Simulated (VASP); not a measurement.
# Zr3Ag (Pm-3m) in VASP: settings compared

Zr3Ag is run at these levels: LDA, BLYP+D3(BJ); tasks: single point.

Everything below comes from runs of VASP 6.6.1. Logs are shortened: lines on timing, memory, paths and dates and some standing lists are left out, and cuts for length are marked.

**1. The cell of the first run**

It takes space group Pm-3m (No. 221, cubic). The conventional cell has a = 4.296 Å, b = 4.296 Å, c = 4.296 Å, α = 90.00°, β = 90.00°, γ = 90.00°. Zr (site symmetry 4/mmm) has 8 Zr at 3.04 Å and 4 Ag at 3.04 Å within 4.0 Å. Within 4.0 Å of Ag (site symmetry m-3m) lie 12 Zr at 3.04 Å.

**2. Single point, LDA**

File INCAR:

```
PREC = Accurate
ENCUT = 520
EDIFF = 1E-7
ISMEAR = 1
SIGMA = 0.15
LREAL = False
LASPH = True
NELM = 60
ALGO = Normal
ISIF = 2
LWAVE = False
LCHARG = True
LELF = True
LVHAR = True
NBANDS = 32
```

File KPOINTS:

```
regular mesh
0
Gamma
  5 5 5
```

File POSCAR:

```
Zr3Ag
1.0
    4.2963583091      0.0000000000      0.0000000000
    0.0000000000      4.2963583091      0.0000000000
    0.0000000000      0.0000000000      4.2963583091
Zr Ag
3 1
Direct
    0.5000000000      0.5000000000      0.0000000000
    0.0000000000      0.5000000000      0.5000000000
    0.5000000000      0.0000000000      0.5000000000
    0.0000000000      0.0000000000      0.0000000000
```

Potentials or basis: VASP PAW LDA potentials, release 64 (Zr_sv, Ag).

On the command line:

```console
cat potpaw_LDA.64/Zr_sv/POTCAR potpaw_LDA.64/Ag/POTCAR > POTCAR
mpirun -np 1 vasp_std > vasp.out
```

OUTCAR:

```text
PREC = Accurate
   ENCUT = 520
   EDIFF = 1E-7
   ISMEAR = 1
   LREAL = False
   LASPH = True
   NELM = 60
   ISIF = 2

 ion  position               nearest neighbor table
   1  0.500  0.500  0.000-   2 3.04   3 3.04   4 3.04   2 3.04   3 3.04   3 3.04   4 3.04   3 3.04
                             2 3.04   4 3.04   2 3.04   4 3.04
   2  0.000  0.500  0.500-   1 3.04   3 3.04   4 3.04   1 3.04   4 3.04   3 3.04   4 3.04   4 3.04
                             1 3.04   3 3.04   1 3.04   3 3.04
   3  0.500  0.000  0.500-   1 3.04   2 3.04   4 3.04   1 3.04   4 3.04   1 3.04   2 3.04   1 3.04
                             2 3.04   4 3.04   4 3.04   2 3.04
   4  0.000  0.000  0.000-   1 3.04   2 3.04   3 3.04   2 3.04   3 3.04   1 3.04   2 3.04   2 3.04
                             1 3.04   3 3.04   3 3.04   1 3.04

  LATTYP: Found a simple cubic cell.
 ALAT       =     4.2963583091

  Lattice vectors:

 A1 = (   4.2963583091,   0.0000000000,   0.0000000000)
 A2 = (   0.0000000000,   4.2963583091,   0.0000000000)
 A3 = (   0.0000000000,   0.0000000000,   4.2963583091)

Analysis of symmetry for initial positions (statically):
=====================================================================
 Subroutine PRICEL returns:
 Original cell was already a primitive cell.

 Routine SETGRP: Setting up the symmetry group for a
 simple cubic supercell.

 Subroutine GETGRP returns: Found 48 space group operations
 (whereof 48 operations were pure point group operations)
 out of a pool of 48 trial point group operations.

The static configuration has the point symmetry O_h .

Analysis of symmetry for dynamics (positions and initial velocities):
=====================================================================
 Subroutine PRICEL returns:
 Original cell was already a primitive cell.

 Routine SETGRP: Setting up the symmetry group for a
 simple cubic supercell.

 Subroutine GETGRP returns: Found 48 space group operations
 (whereof 48 operations were pure point group operations)
 out of a pool of 48 trial point group operations.

The dynamic configuration has the point symmetry O_h .

 Subroutine INISYM returns: Found 48 space group operations
 (whereof 48 operations are pure point group operations),
 and found     1 'primitive' translations

----------------------------------------------------------------------------------------

                                     Primitive cell

  volume of cell :      79.3052

  direct lattice vectors                    reciprocal lattice vectors
     4.296358309  0.000000000  0.000000000     0.232755261  0.000000000  0.000000000
     0.000000000  4.296358309  0.000000000     0.000000000  0.232755261  0.000000000
     0.000000000  0.000000000  4.296358309     0.000000000  0.000000000  0.232755261

  length of vectors
     4.296358309  4.296358309  4.296358309     0.232755261  0.232755261  0.232755261

  position of ions in fractional coordinates (direct lattice)
     0.500000000  0.500000000  0.000000000
     0.000000000  0.500000000  0.500000000
     0.500000000  0.000000000  0.500000000
     0.000000000  0.000000000  0.000000000

  ion indices of the primitive-cell ions
   primitive index   ion index
                 1           1
                 2           2
                 3           3
                 4           4

----------------------------------------------------------------------------------------

 KPOINTS: regular mesh

Automatic generation of k-mesh.
 Grid dimensions read from file:
 generate k-points for:    5    5    5

 Generating k-lattice:

  Cartesian coordinates                     Fractional coordinates (reciprocal lattice)
     0.046551052  0.000000000  0.000000000     0.200000000  0.000000000  0.000000000
     0.000000000  0.046551052  0.000000000     0.000000000  0.200000000  0.000000000
     0.000000000  0.000000000  0.046551052     0.000000000  0.000000000  0.200000000

  Length of vectors
     0.046551052  0.046551052  0.046551052

  Shift w.r.t. Gamma in fractional coordinates (k-lattice)
     0.000000000  0.000000000  0.000000000

 Subroutine IBZKPT returns following result:
 ===========================================

 Found     10 irreducible k-points:

 Following reciprocal coordinates:
            Coordinates               Weight
  0.000000  0.000000  0.000000      1.000000
  0.200000  0.000000  0.000000      6.000000
  0.400000  0.000000  0.000000      6.000000
  0.200000  0.200000  0.000000     12.000000
  0.400000  0.200000  0.000000     24.000000
  0.400000  0.400000  0.000000     12.000000
  0.200000  0.200000  0.200000      8.000000
  0.400000  0.200000  0.200000     24.000000
  0.400000  0.400000  0.200000     24.000000
  0.400000  0.400000  0.400000      8.000000
   k-points           NKPTS =     10   k-points in BZ     NKDIM =     10   number of bands    NBANDS=     32
   number of dos      NEDOS =    301   number of ions     NIONS =      4
   total plane-waves  NPLWV =  32768
   dimension x,y,z NGX =    32 NGY =   32 NGZ =   32
   dimension x,y,z NGXF=    64 NGYF=   64 NGZF=   64
   ions per type =               3   1
   NGX,Y,Z   is equivalent  to a cutoff of  12.38, 12.38, 12.38 a.u.
   NGXF,Y,Z  is equivalent  to a cutoff of  24.76, 24.76, 24.76 a.u.
 SYSTEM =  unknown system
   PREC   = accura    normal or accurate (medium, high low for compatibility)
   ISTART =      0    job   : 0-new  1-cont  2-samecut
   ICHARG =      2    charge: 1-file 2-atom 10-const
   ISPIN  =      1    spin polarized calculation?
   LNONCOLLINEAR =      F non collinear calculations
   LSORBIT =      F    spin-orbit coupling
   LASPH  =      T    aspherical Exc in radial PAW
   ENCUT  =  520.0 eV  38.22 Ry    6.18 a.u.   7.99  7.99  7.99*2*pi/ulx,y,z
   NELM   =     60;   NELMIN=  2; NELMDL= -5     # of ELM steps
   EDIFF  = 0.1E-06   stopping-criterion for ELM
   LREAL  =      F    real-space projection
   EDIFFG = 0.1E-05   stopping-criterion for IOM
   NSW    =      0    number of steps for IOM
   IBRION =     -1    ionic relax: 0-MD 1-quasi-New 2-CG
   NFREE  =      0    steps in history (QN), initial steepest desc. (CG)
   ISIF   =      2    stress and relaxation
   ISYM   =      2    0-nonsym 1-usesym 2-fastsym
   POTIM  = 0.5000    time-step for ionic-motion
   TEBEG  =    0.0;   TEEND  =   0.0 temperature during run
   PSTRESS=    0.0 pullay stress
   NELECT =      47.0000    total number of electrons
   NUPDOWN=      -1.0000    fix difference up-down
   EMIN   =  10.00;   EMAX   =-10.00  energy-range for DOS
   EFERMI =   0.00;   METHOD = LEGACY
   ISMEAR =     1;   SIGMA  =   0.15  broadening in eV -4-tet -1-fermi 0-gaus
   EFERMI_NEDOS =   21; number of points for ismear=-14 and -15
   IALGO  =     38    algorithm
   IMIX   =      4    mixing-type and parameters
     AMIX     =   0.40;   BMIX     =  1.00
     AMIX_MAG =   1.60;   BMIX_MAG =  1.00
  volume/ion in A,a.u.               =      19.83       133.79
  Fermi-wavevector in a.u.,A,eV,Ry     =   1.375119  2.598598 25.727968  1.890952
  Thomas-Fermi vector in A             =   2.500484
   LORBIT       =      0    0 simple, 1 ext, 2 COOP (PROOUT), +10 PAW based schemes
   GGA     = CA    functional components
   LHFCALC =     F    Hartree Fock is set to
   AEXX    =    0.0000 exact exchange contribution
   IVDW    =     0    specifies the selected vdW correction
   LEPSILON=     F    determine dielectric tensor
   LRPA    =     F    only Hartree local field effects (RPA)
 non-spin polarized calculation
 Methfessel and Paxton  Order N= 1 SIGMA  =   0.15
  energy-cutoff  :      520.00
  volume of cell :       79.31
 maximum number of plane-waves:      2158
 NGX is ok and might be reduce to    32
   NGX = 15   NGY = 15   NGZ = 15

 number of electron      46.9999989 magnetization

 Free energy of the ion-electron system (eV)
  ---------------------------------------------------
  ext. energy  EPLUGINS =         0.00000000
  ---------------------------------------------------
  free energy    TOTEN  =       -31.77360519 eV

  energy without entropy =      -31.76828502  energy(sigma->0) =      -31.77183180

 E-fermi :   9.4899     XC(G=0): -11.9937

 val. band max:        9.4770129158   @ k =   0.4000   0.2000   0.2000
 cond. band min:       9.6352489431   @ k =   0.4000   0.4000   0.4000
 fundamental gap:      0.1582360273
 Fermi energy:         9.4898705420

 k-point     1 :       0.0000    0.0000    0.0000
  band No.  band energies     occupation
      1     -38.6274      2.00000
      2     -38.3571      2.00000
      3     -38.3571      2.00000
      4     -17.2491      2.00000
      5     -17.2491      2.00000
      6     -17.2491      2.00000
[... 24 lines left out ...]
     31      14.4903      0.00000
     32      14.4903      0.00000

 k-point     2 :       0.2000    0.0000    0.0000
  band No.  band energies     occupation
      1     -38.6049      2.00000
      2     -38.3800      2.00000
      3     -38.3568      2.00000
      4     -17.1957      2.00000
      5     -17.1957      2.00000
      6     -17.1660      2.00000
[... 24 lines left out ...]
     31      13.7379      0.00000
     32      14.3716      0.00000

 k-point     3 :       0.4000    0.0000    0.0000
  band No.  band energies     occupation
      1     -38.5524      2.00000
      2     -38.4329      2.00000
      3     -38.3562      2.00000
      4     -17.0833      2.00000
      5     -17.0833      2.00000
      6     -16.9384      2.00000
[... 24 lines left out ...]
     31      12.7359      0.00000
     32      13.0118      0.00000

 k-point     4 :       0.2000    0.2000    0.0000
  band No.  band energies     occupation
      1     -38.5840      2.00000
      2     -38.3882      2.00000
      3     -38.3691      2.00000
      4     -17.2339      2.00000
      5     -17.1402      2.00000
      6     -17.0216      2.00000
[... 24 lines left out ...]
     31      13.9713      0.00000
     32      14.2277      0.00000

 k-point     5 :       0.4000    0.2000    0.0000
  band No.  band energies     occupation
      1     -38.5348      2.00000
      2     -38.4329      2.00000
      3     -38.3732      2.00000
      4     -17.1546      2.00000
      5     -17.0198      2.00000
      6     -16.9430      2.00000
[... 24 lines left out ...]
     31      13.1920      0.00000
     32      13.6969      0.00000

 k-point     6 :       0.4000    0.4000    0.0000
  band No.  band energies     occupation
      1     -38.4909      2.00000
      2     -38.4379      2.00000
      3     -38.4112      2.00000
      4     -17.1902      2.00000
      5     -17.1077      2.00000
      6     -16.8635      2.00000
[... 24 lines left out ...]
     31      13.2724      0.00000
     32      13.3950      0.00000

 k-point     7 :       0.2000    0.2000    0.2000
  band No.  band energies     occupation
      1     -38.5652      2.00000
      2     -38.3878      2.00000
      3     -38.3878      2.00000
      4     -17.3056      2.00000
      5     -17.0002      2.00000
      6     -17.0002      2.00000
[... 24 lines left out ...]
     31      13.4676      0.00000
     32      13.4676      0.00000

 k-point     8 :       0.4000    0.2000    0.2000
  band No.  band energies     occupation
      1     -38.5199      2.00000
      2     -38.4329      2.00000
      3     -38.3873      2.00000
      4     -17.2839      2.00000
      5     -16.9866      2.00000
      6     -16.9597      2.00000
[... 24 lines left out ...]
     31      13.2141      0.00000
     32      13.6221      0.00000

 k-point     9 :       0.4000    0.4000    0.2000
  band No.  band energies     occupation
      1     -38.4829      2.00000
      2     -38.4375      2.00000
      3     -38.4183      2.00000
      4     -17.3632      2.00000
      5     -17.1294      2.00000
      6     -16.9690      2.00000
[... 24 lines left out ...]
     31      13.4321      0.00000
     32      13.4981      0.00000

 k-point    10 :       0.4000    0.4000    0.4000
  band No.  band energies     occupation
      1     -38.4629      2.00000
      2     -38.4369      2.00000
      3     -38.4369      2.00000
      4     -17.5357      2.00000
      5     -17.1317      2.00000
      6     -17.1221      2.00000
[... 24 lines left out ...]
     31      13.5653      0.00000
     32      13.7186      0.00000

------------------------ aborting loop because EDIFF is reached ----------------------------------------

  FORCE on cell =-STRESS in cart. coord.  units (eV):
  Direction    XX          YY          ZZ          XY          YZ          ZX
  --------------------------------------------------------------------------------------
  -------------------------------------------------------------------------------------
  Total        0.0501466      0.0501466      0.0501466      0.0000000     -0.0000000      0.0000000
  in kB        1.0130964      1.0130964      1.0130964      0.0000000     -0.0000000      0.0000000
  external PRESSURE =       1.0130964 kB  Pullay stress =       0.0000000 kB

 VOLUME and BASIS-vectors are now :
 -----------------------------------------------------------------------------
  energy-cutoff  :      520.00
  volume of cell :       79.31
      direct lattice vectors                 reciprocal lattice vectors
     4.296358309  0.000000000  0.000000000     0.232755261  0.000000000  0.000000000
     0.000000000  4.296358309  0.000000000     0.000000000  0.232755261  0.000000000
     0.000000000  0.000000000  4.296358309     0.000000000  0.000000000  0.232755261

 POSITION                                       TOTAL-FORCE (eV/Angst)
 -----------------------------------------------------------------------------------
      2.14818      2.14818      0.00000         0.000000      0.000000      0.000000
      0.00000      2.14818      2.14818         0.000000      0.000000      0.000000
      2.14818      0.00000      2.14818         0.000000      0.000000      0.000000
      0.00000      0.00000      0.00000         0.000000      0.000000      0.000000
 -----------------------------------------------------------------------------------
    total drift:                                0.000000     -0.000000     -0.000000

  FREE ENERGIE OF THE ION-ELECTRON SYSTEM (eV)
  ---------------------------------------------------
  free  energy   TOTEN  =       -31.7736051877 eV

  energy  without entropy=      -31.7682850158  energy(sigma->0) =      -31.77183180
```

It took 23 s on 1 thread of Intel Xeon Platinum 8259CL at 2.50GHz (Skylake/Cascade Lake), shared host; peak memory 0.16 GiB.

Results:

| Property | Result |
| --- | --- |
| Free energy | -31.7736 eV |
| Pressure | 0.1 GPa |
| Band gap on the k mesh | zero (an odd number of electrons rules out a gap without spin polarisation) |

Levels at points of the mesh, in eV from the Fermi level:
| k point | band 22 | band 23 | band 24 | band 25 | band 26 | band 27 |
| --- | --- | --- | --- | --- | --- | --- |
| (0.00, 0.00, 0.00) | -0.94 | -0.32 | -0.32 | 3.12 | 3.12 | 3.12 |

**3. Single point, BLYP+D3(BJ)**

This run uses another cell than the first one, of 20.05 Å³/atom.

File INCAR:

```
PREC     = Accurate       # precision mode
ENCUT    = 520            # plane-wave cutoff, eV
EDIFF    = 1E-6           # SCF threshold, eV
ISMEAR   = 1              # smearing method
SIGMA    = 0.15           # smearing width, eV
LREAL    = False          # projectors in reciprocal space
LASPH    = True           # aspherical terms in the spheres
NELM     = 60             # most SCF steps
ALGO     = Normal         # electronic algorithm
ISIF     = 2              # what is computed and relaxed
LWAVE    = False          # write WAVECAR
LCHARG   = True           # write CHGCAR
GGA      = B5             # functional
ALDAX    = 1.0          
AGGAX    = 1.0          
AGGAC    = 1.0          
ALDAC    = 0.0          
IVDW     = 12             # dispersion correction
VDW_S6   = 1.0          
VDW_S8   = 2.6996       
VDW_A1   = 0.4298       
VDW_A2   = 4.2359       
LELF     = True           # ELF
LVHAR    = True         
NBANDS   = 32             # bands
```

KPOINTS is that of step 2.

File POSCAR:

```
Zr3Ag
1.0
    4.3125888218      0.0000000000      0.0000000000
    0.0000000000      4.3125888218      0.0000000000
    0.0000000000      0.0000000000      4.3125888218
Zr Ag
3 1
Direct
    0.5000000000      0.5000000000      0.0000000000
    0.0000000000      0.5000000000      0.5000000000
    0.5000000000      0.0000000000      0.5000000000
    0.0000000000      0.0000000000      0.0000000000
```

Potentials or basis: VASP PAW PBE potentials, release 64 (Zr_sv, Ag).

On the command line:

```console
cat potpaw_PBE.64/Zr_sv/POTCAR potpaw_PBE.64/Ag/POTCAR > POTCAR
mpirun -np 1 vasp_std > vasp.out
```

Wall time 42 s (1 thread of Intel Xeon Platinum 8259CL at 2.50GHz (Skylake/Cascade Lake), shared host); peak memory 0.18 GiB.

The run converged. Its results:

- Free energy: -29.3867 eV
- Pressure: 0.2 GPa
- Band gap on the k mesh: zero (an odd number of electrons rules out a gap without spin polarisation)
- Dispersion energy per atom: -1.417 eV

Levels at points of the mesh, in eV from the Fermi level:
| k point | band 21 | band 22 | band 23 | band 24 | band 25 | band 26 | band 27 | band 28 |
| --- | --- | --- | --- | --- | --- | --- | --- | --- |
| (0.00, 0.00, 0.00) | -0.99 | -0.99 | -0.32 | -0.32 | 3.17 | 3.17 | 3.17 | 3.39 |

Caveat: the dispersion term is far too large for a dense solid, which distorts pressure and volume; the PAW data sets were made with another functional, which shifts forces and pressure a little.
